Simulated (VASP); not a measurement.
# YS (R-3m) in VASP: a series of runs

The runs below take YS through single point, with PBEsol.

Everything below comes from runs of VASP 6.6.1. Logs are shortened: lines on timing, memory, paths and dates and some standing lists are left out, and cuts for length are marked.

### Step 1. The cell of the first run

It takes space group R-3m (No. 166, trigonal). Conventional cell: a = 3.251 Å, b = 3.251 Å, c = 13.538 Å, α = 90.00°, β = 90.00°, γ = 120.00°. Y (site symmetry -3m) has 6 S at 2.93 Å and 6 Y at 3.25 Å within 3.9 Å. Within 3.9 Å of S (site symmetry -3m) lie 6 Y at 2.93 Å and 6 S at 3.25 Å.

### Step 2. Single point, PBEsol

Input file INCAR:

```
SYSTEM = YS
PREC = Accurate
ENCUT = 520
EDIFF = 1E-6
ISMEAR = 0
SIGMA = 0.15
LREAL = .FALSE.
LASPH = .TRUE.
NELM = 80
ALGO = Normal
ISIF = 2
LWAVE = .FALSE.
LCHARG = .FALSE.
GGA = PS
NBANDS = 16
```

Input file KPOINTS:

```
Automatic mesh
0
G
  16 16 16
  0 0 0
```

Input file POSCAR:

```
YS
1.0
    1.0728010320      3.3716603864      3.3716603864
    3.3716603864      1.0728010320      3.3716603864
    3.3716603864      3.3716603864      1.0728010320
Y S
1 1
Direct
    0.5000000000      0.5000000000      0.5000000000
    0.0000000000      0.0000000000      0.0000000000
```

Potentials or basis: VASP PAW PBE potentials, release 64 (Y_sv, S).

Run with:

```console
> cat potpaw_PBE.64/Y_sv/POTCAR potpaw_PBE.64/S/POTCAR > POTCAR
> mpirun -np 1 vasp_std > vasp.out
```

OUTCAR:

```text
SYSTEM = YS
   PREC = Accurate
   ENCUT = 520
   EDIFF = 1E-6
   ISMEAR = 0
   LREAL = .FALSE.
   LASPH = .TRUE.
   NELM = 80
   ISIF = 2
   GGA = PS

 ion  position               nearest neighbor table
   1  0.500  0.500  0.500-   2 2.93   2 2.93   2 2.93   2 2.93   2 2.93   2 2.93
   2  0.000  0.000  0.000-   1 2.93   1 2.93   1 2.93   1 2.93   1 2.93   1 2.93

  LATTYP: Found a trigonal (rhomboedric) cell.
 ALAT       =     4.8874420280
 COS(alpha) =     0.7787610619

  Lattice vectors:

 A1 = (   1.0728010320,   3.3716603864,   3.3716603864)
 A2 = (   3.3716603864,   1.0728010320,   3.3716603864)
 A3 = (   3.3716603864,   3.3716603864,   1.0728010320)

Analysis of symmetry for initial positions (statically):
=====================================================================
 Subroutine PRICEL returns:
 Original cell was already a primitive cell.

 Routine SETGRP: Setting up the symmetry group for a
 trigonal (rhombohedral) supercell.

 Subroutine GETGRP returns: Found 12 space group operations
 (whereof 12 operations were pure point group operations)
 out of a pool of 12 trial point group operations.

The static configuration has the point symmetry D_3d.

Analysis of symmetry for dynamics (positions and initial velocities):
=====================================================================
 Subroutine PRICEL returns:
 Original cell was already a primitive cell.

 Routine SETGRP: Setting up the symmetry group for a
 trigonal (rhombohedral) supercell.

 Subroutine GETGRP returns: Found 12 space group operations
 (whereof 12 operations were pure point group operations)
 out of a pool of 12 trial point group operations.

The dynamic configuration has the point symmetry D_3d.

 Subroutine INISYM returns: Found 12 space group operations
 (whereof 12 operations are pure point group operations),
 and found     1 'primitive' translations

----------------------------------------------------------------------------------------

                                     Primitive cell

  volume of cell :      41.3063

  direct lattice vectors                    reciprocal lattice vectors
     1.072801032  3.371660386  3.371660386    -0.247351996  0.187646342  0.187646342
     3.371660386  1.072801032  3.371660386     0.187646342 -0.247351996  0.187646342
     3.371660386  3.371660386  1.072801032     0.187646342  0.187646342 -0.247351996

  length of vectors
     4.887442028  4.887442028  4.887442028     0.362774461  0.362774461  0.362774461

  position of ions in fractional coordinates (direct lattice)
     0.500000000  0.500000000  0.500000000
     0.000000000  0.000000000  0.000000000

  ion indices of the primitive-cell ions
   primitive index   ion index
                 1           1
                 2           2

----------------------------------------------------------------------------------------

 KPOINTS: Automatic mesh

Automatic generation of k-mesh.
 Grid dimensions read from file:
 generate k-points for:   16   16   16

 Generating k-lattice:

  Cartesian coordinates                     Fractional coordinates (reciprocal lattice)
    -0.015459500  0.011727896  0.011727896     0.062500000  0.000000000  0.000000000
     0.011727896 -0.015459500  0.011727896     0.000000000  0.062500000  0.000000000
     0.011727896  0.011727896 -0.015459500     0.000000000  0.000000000  0.062500000

  Length of vectors
     0.022673404  0.022673404  0.022673404

  Shift w.r.t. Gamma in fractional coordinates (k-lattice)
     0.000000000  0.000000000  0.000000000

 Subroutine IBZKPT returns following result:
 ===========================================

 Found    417 irreducible k-points:

 Following reciprocal coordinates:
            Coordinates               Weight
  0.000000  0.000000  0.000000      1.000000
  0.062500  0.000000  0.000000      6.000000
  0.125000  0.000000  0.000000      6.000000
  0.187500  0.000000  0.000000      6.000000
  0.250000  0.000000  0.000000      6.000000
  0.312500 -0.000000 -0.000000      6.000000
[... 16 lines left out ...]
 -0.125000  0.062500  0.000000     12.000000
 -0.062500  0.062500  0.000000      6.000000
 [... further k-points ...]
   k-points           NKPTS =    417   k-points in BZ     NKDIM =    417   number of bands    NBANDS=     16
   number of dos      NEDOS =    301   number of ions     NIONS =      2
   total plane-waves  NPLWV =  46656
   dimension x,y,z NGX =    36 NGY =   36 NGZ =   36
   dimension x,y,z NGXF=    72 NGYF=   72 NGZF=   72
   ions per type =               1   1
   NGX,Y,Z   is equivalent  to a cutoff of  12.25, 12.25, 12.25 a.u.
   NGXF,Y,Z  is equivalent  to a cutoff of  24.49, 24.49, 24.49 a.u.
 SYSTEM =  YS
   PREC   = accura    normal or accurate (medium, high low for compatibility)
   ISTART =      0    job   : 0-new  1-cont  2-samecut
   ICHARG =      2    charge: 1-file 2-atom 10-const
   ISPIN  =      1    spin polarized calculation?
   LNONCOLLINEAR =      F non collinear calculations
   LSORBIT =      F    spin-orbit coupling
   LASPH  =      T    aspherical Exc in radial PAW
   ENCUT  =  520.0 eV  38.22 Ry    6.18 a.u.   9.09  9.09  9.09*2*pi/ulx,y,z
   NELM   =     80;   NELMIN=  2; NELMDL= -5     # of ELM steps
   EDIFF  = 0.1E-05   stopping-criterion for ELM
   LREAL  =      F    real-space projection
   EDIFFG = 0.1E-04   stopping-criterion for IOM
   NSW    =      0    number of steps for IOM
   IBRION =     -1    ionic relax: 0-MD 1-quasi-New 2-CG
   NFREE  =      0    steps in history (QN), initial steepest desc. (CG)
   ISIF   =      2    stress and relaxation
   ISYM   =      2    0-nonsym 1-usesym 2-fastsym
   POTIM  = 0.5000    time-step for ionic-motion
   TEBEG  =    0.0;   TEEND  =   0.0 temperature during run
   PSTRESS=    0.0 pullay stress
   NELECT =      17.0000    total number of electrons
   NUPDOWN=      -1.0000    fix difference up-down
   EMIN   =  10.00;   EMAX   =-10.00  energy-range for DOS
   EFERMI =   0.00;   METHOD = LEGACY
   ISMEAR =     0;   SIGMA  =   0.15  broadening in eV -4-tet -1-fermi 0-gaus
   EFERMI_NEDOS =   21; number of points for ismear=-14 and -15
   IALGO  =     38    algorithm
   IMIX   =      4    mixing-type and parameters
     AMIX     =   0.40;   BMIX     =  1.00
     AMIX_MAG =   1.60;   BMIX_MAG =  1.00
  volume/ion in A,a.u.               =      20.65       139.37
  Fermi-wavevector in a.u.,A,eV,Ry     =   1.217734  2.301184 20.175754  1.482876
  Thomas-Fermi vector in A             =   2.353044
   LORBIT       =      0    0 simple, 1 ext, 2 COOP (PROOUT), +10 PAW based schemes
   GGA     = PS    functional components
   LHFCALC =     F    Hartree Fock is set to
   AEXX    =    0.0000 exact exchange contribution
   IVDW    =     0    specifies the selected vdW correction
   LEPSILON=     F    determine dielectric tensor
   LRPA    =     F    only Hartree local field effects (RPA)
 non-spin polarized calculation
 Gauss-broadening in eV      SIGMA  =   0.15
  energy-cutoff  :      520.00
  volume of cell :       41.31
 maximum number of plane-waves:      1130
   NGX = 19   NGY = 19   NGZ = 19

 number of electron      17.0000000 magnetization

 Free energy of the ion-electron system (eV)
  ---------------------------------------------------
  ext. energy  EPLUGINS =         0.00000000
  ---------------------------------------------------
  free energy    TOTEN  =       -13.46185015 eV

  energy without entropy =      -13.44431642  energy(sigma->0) =      -13.45308329

 E-fermi :   5.3561     XC(G=0): -10.7597

 val. band max:        5.3496419198   @ k =   0.4375   0.1250   0.1250
 cond. band min:       5.3587383270   @ k =   0.3125   0.3125   0.1875
 fundamental gap:      0.0090964071
 Fermi energy:         5.3561106489

 k-point     1 :       0.0000    0.0000    0.0000
  band No.  band energies     occupation
      1     -37.1254      2.00000
      2     -17.1368      2.00000
      3     -16.6667      2.00000
      4     -16.6667      2.00000
      5      -8.1038      2.00000
      6       1.9471      2.00000
[... 8 lines left out ...]
     15      14.4537      0.00000
     16      14.8452      0.00000

 k-point     2 :       0.0625    0.0000    0.0000
  band No.  band energies     occupation
      1     -37.1199      2.00000
      2     -17.1297      2.00000
      3     -16.7126      2.00000
      4     -16.6762      2.00000
      5      -8.0474      2.00000
      6       1.8890      2.00000
[... 8 lines left out ...]
     15      14.7021      0.00000
     16      14.9463      0.00000

 k-point     3 :       0.1250    0.0000    0.0000
  band No.  band energies     occupation
      1     -37.1042      2.00000
      2     -17.1096      2.00000
      3     -16.8412      2.00000
      4     -16.7034      2.00000
      5      -7.8835      2.00000
      6       1.7485      2.00000
[... 8 lines left out ...]
     15      14.9458      0.00000
     16      15.2699      0.00000

 k-point     4 :       0.1875    0.0000    0.0000
  band No.  band energies     occupation
      1     -37.0805      2.00000
      2     -17.0802      2.00000
      3     -17.0270      2.00000
      4     -16.7437      2.00000
      5      -7.6267      2.00000
      6       1.5669      2.00000
[... 8 lines left out ...]
     15      14.3162      0.00000
     16      15.6313      0.00000
[... 324 lines left out ...]
 k-point    22 :      -0.1875    0.0625   -0.0000
  band No.  band energies     occupation
      1     -37.0637      2.00000
      2     -17.1476      2.00000
      3     -17.0540      2.00000
      4     -16.7822      2.00000
      5      -7.4551      2.00000
      6       1.5417      2.00000
[... 8 lines left out ...]
     15      14.2687      0.00000
     16      15.4671      0.00000

 k-point    23 :      -0.1250    0.0625    0.0000
  band No.  band energies     occupation
      1     -37.0896      2.00000
      2     -17.0886      2.00000
      3     -16.9522      2.00000
      4     -16.7336      2.00000
      5      -7.7410      2.00000
      6       1.7238      2.00000
[... 8 lines left out ...]
     15      15.0517      0.00000
     16      15.5868      0.00000

 k-point    24 :      -0.0625    0.0625    0.0000
  band No.  band energies     occupation
      1     -37.1093      2.00000
      2     -17.1149      2.00000
      3     -16.7984      2.00000
      4     -16.6961      2.00000
      5      -7.9445      2.00000
      6       1.8538      2.00000
[... 8 lines left out ...]
     15      15.1052      0.00000
     16      15.1558      0.00000

 [... further k-points ...]

------------------------ aborting loop because EDIFF is reached ----------------------------------------

  FORCE on cell =-STRESS in cart. coord.  units (eV):
  Direction    XX          YY          ZZ          XY          YZ          ZX
  --------------------------------------------------------------------------------------
  -------------------------------------------------------------------------------------
  Total       -0.1681322     -0.1681322     -0.1681322     -4.3177617     -4.3177617     -4.3177617
  in kB       -6.5214693     -6.5214693     -6.5214693   -167.4762134   -167.4762134   -167.4762134
  external PRESSURE =      -6.5214693 kB  Pullay stress =       0.0000000 kB

 VOLUME and BASIS-vectors are now :
 -----------------------------------------------------------------------------
  energy-cutoff  :      520.00
  volume of cell :       41.31
      direct lattice vectors                 reciprocal lattice vectors
     1.072801032  3.371660386  3.371660386    -0.247351996  0.187646342  0.187646342
     3.371660386  1.072801032  3.371660386     0.187646342 -0.247351996  0.187646342
     3.371660386  3.371660386  1.072801032     0.187646342  0.187646342 -0.247351996

 POSITION                                       TOTAL-FORCE (eV/Angst)
 -----------------------------------------------------------------------------------
      3.90806      3.90806      3.90806        -0.000000      0.000000     -0.000000
      0.00000      0.00000      0.00000         0.000000     -0.000000      0.000000
 -----------------------------------------------------------------------------------
    total drift:                                0.000000      0.000000      0.000000

  FREE ENERGIE OF THE ION-ELECTRON SYSTEM (eV)
  ---------------------------------------------------
  free  energy   TOTEN  =       -13.4618501537 eV

  energy  without entropy=      -13.4443164210  energy(sigma->0) =      -13.45308329
```

Wall time 4.5 min (1 thread of AMD EPYC 9R45 (Zen 5), shared host); peak memory 0.43 GiB.

Results:

| Quantity | Value |
| --- | --- |
| Free energy | -13.4619 eV |
| Pressure | -0.7 GPa |
| Band gap on the k mesh | zero (an odd number of electrons rules out a gap without spin polarisation) |

Levels at points of the mesh, in eV from the Fermi level:
| k point | band 5 | band 6 | band 7 | band 8 | band 9 | band 10 | band 11 | band 12 | band 13 | band 14 |
| --- | --- | --- | --- | --- | --- | --- | --- | --- | --- | --- |
| (0.00, 0.00, 0.00) | -13.46 | -3.41 | -2.34 | 0.56 | 0.56 | 1.84 | 1.84 | 4.22 | 4.22 | 4.58 |
| (0.50, 0.00, 0.00) | -11.59 | -5.37 | -4.46 | -1.35 | -0.39 | 3.41 | 5.81 | 5.81 | 6.26 | 6.63 |
| (0.50, 0.50, 0.00) | -11.97 | -4.41 | -2.69 | -1.65 | -0.63 | 1.23 | 3.07 | 3.32 | 6.31 | 6.70 |
| (0.50, 0.50, 0.50) | -12.83 | -5.88 | -0.25 | -0.25 | -0.11 | 2.84 | 2.84 | 5.57 | 5.57 | 6.55 |

Caveat: the PAW data sets were made with another functional, which shifts forces and pressure a little.

### Step 3. Single point, PBEsol

Input file INCAR:

```
SYSTEM = YS
PREC     = Accurate       ! precision mode
ENCUT    = 520            ! plane-wave cutoff, eV
EDIFF    = 1E-6           ! SCF threshold, eV
ISMEAR   = 0              ! smearing method
SIGMA    = 0.15           ! smearing width, eV
LREAL    = .FALSE.        ! projectors in reciprocal space
LASPH    = .TRUE.         ! aspherical terms in the spheres
NELM     = 100            ! most SCF steps
ALGO     = Normal         ! electronic algorithm
ISIF     = 2              ! what is computed and relaxed
LWAVE    = .FALSE.        ! write WAVECAR
LCHARG   = .FALSE.        ! write CHGCAR
GGA      = PS             ! functional
NBANDS   = 16             ! bands
```

Input file KPOINTS:

```
regular mesh
0
G
  16 16 16
  0 0 0
```

Input file POSCAR:

```
YS
1.0
   -0.1311720100      2.6796567764      2.6796567764
    2.6796567764     -0.1311720100      2.6796567764
    2.6796567764      2.6796567764     -0.1311720100
Y S
1 1
Direct
    0.5000000000      0.5000000000      0.5000000000
    0.0000000000      0.0000000000      0.0000000000
```

Potentials or basis: VASP PAW PBE potentials, release 64 (Y_sv, S).

Run with:

```console
> cat potpaw_PBE.64/Y_sv/POTCAR potpaw_PBE.64/S/POTCAR > POTCAR
> mpirun -np 1 vasp_std > vasp.out
```

Wall time 2.2 min (1 thread of AMD EPYC 9R45 (Zen 5), shared host); peak memory 0.38 GiB.

Results (log left out):

```
Free energy            : -15.4524 eV
Pressure               : -1.6 GPa
Band gap on the k mesh : zero (an odd number of electrons rules out a gap without spin polarisation)
```

Stress tensor (GPa, compression positive):
```
-1.61  1.39  1.39
 1.39 -1.61  1.39
 1.39  1.39 -1.61
```

Levels at points of the mesh, in eV from the Fermi level:
```csv
k point,band 5,band 6,band 7,band 8,band 9,band 10,band 11,band 12
"(0.00, 0.00, 0.00)",-15.06,-3.45,-3.45,-3.13,-0.43,-0.43,0.24,0.73
"(0.50, 0.00, 0.00)",-13.76,-7.12,-5.30,-4.89,2.11,2.30,2.38,3.46
"(0.50, 0.50, 0.00)",-14.41,-5.50,-4.23,-3.89,-2.33,1.90,2.91,3.93
"(0.50, 0.50, 0.50)",-13.66,-7.06,-5.51,-5.51,1.86,2.91,3.09,3.09
```

Caveat: the PAW data sets were made with another functional, which shifts forces and pressure a little.

[end of part 1 of 2]
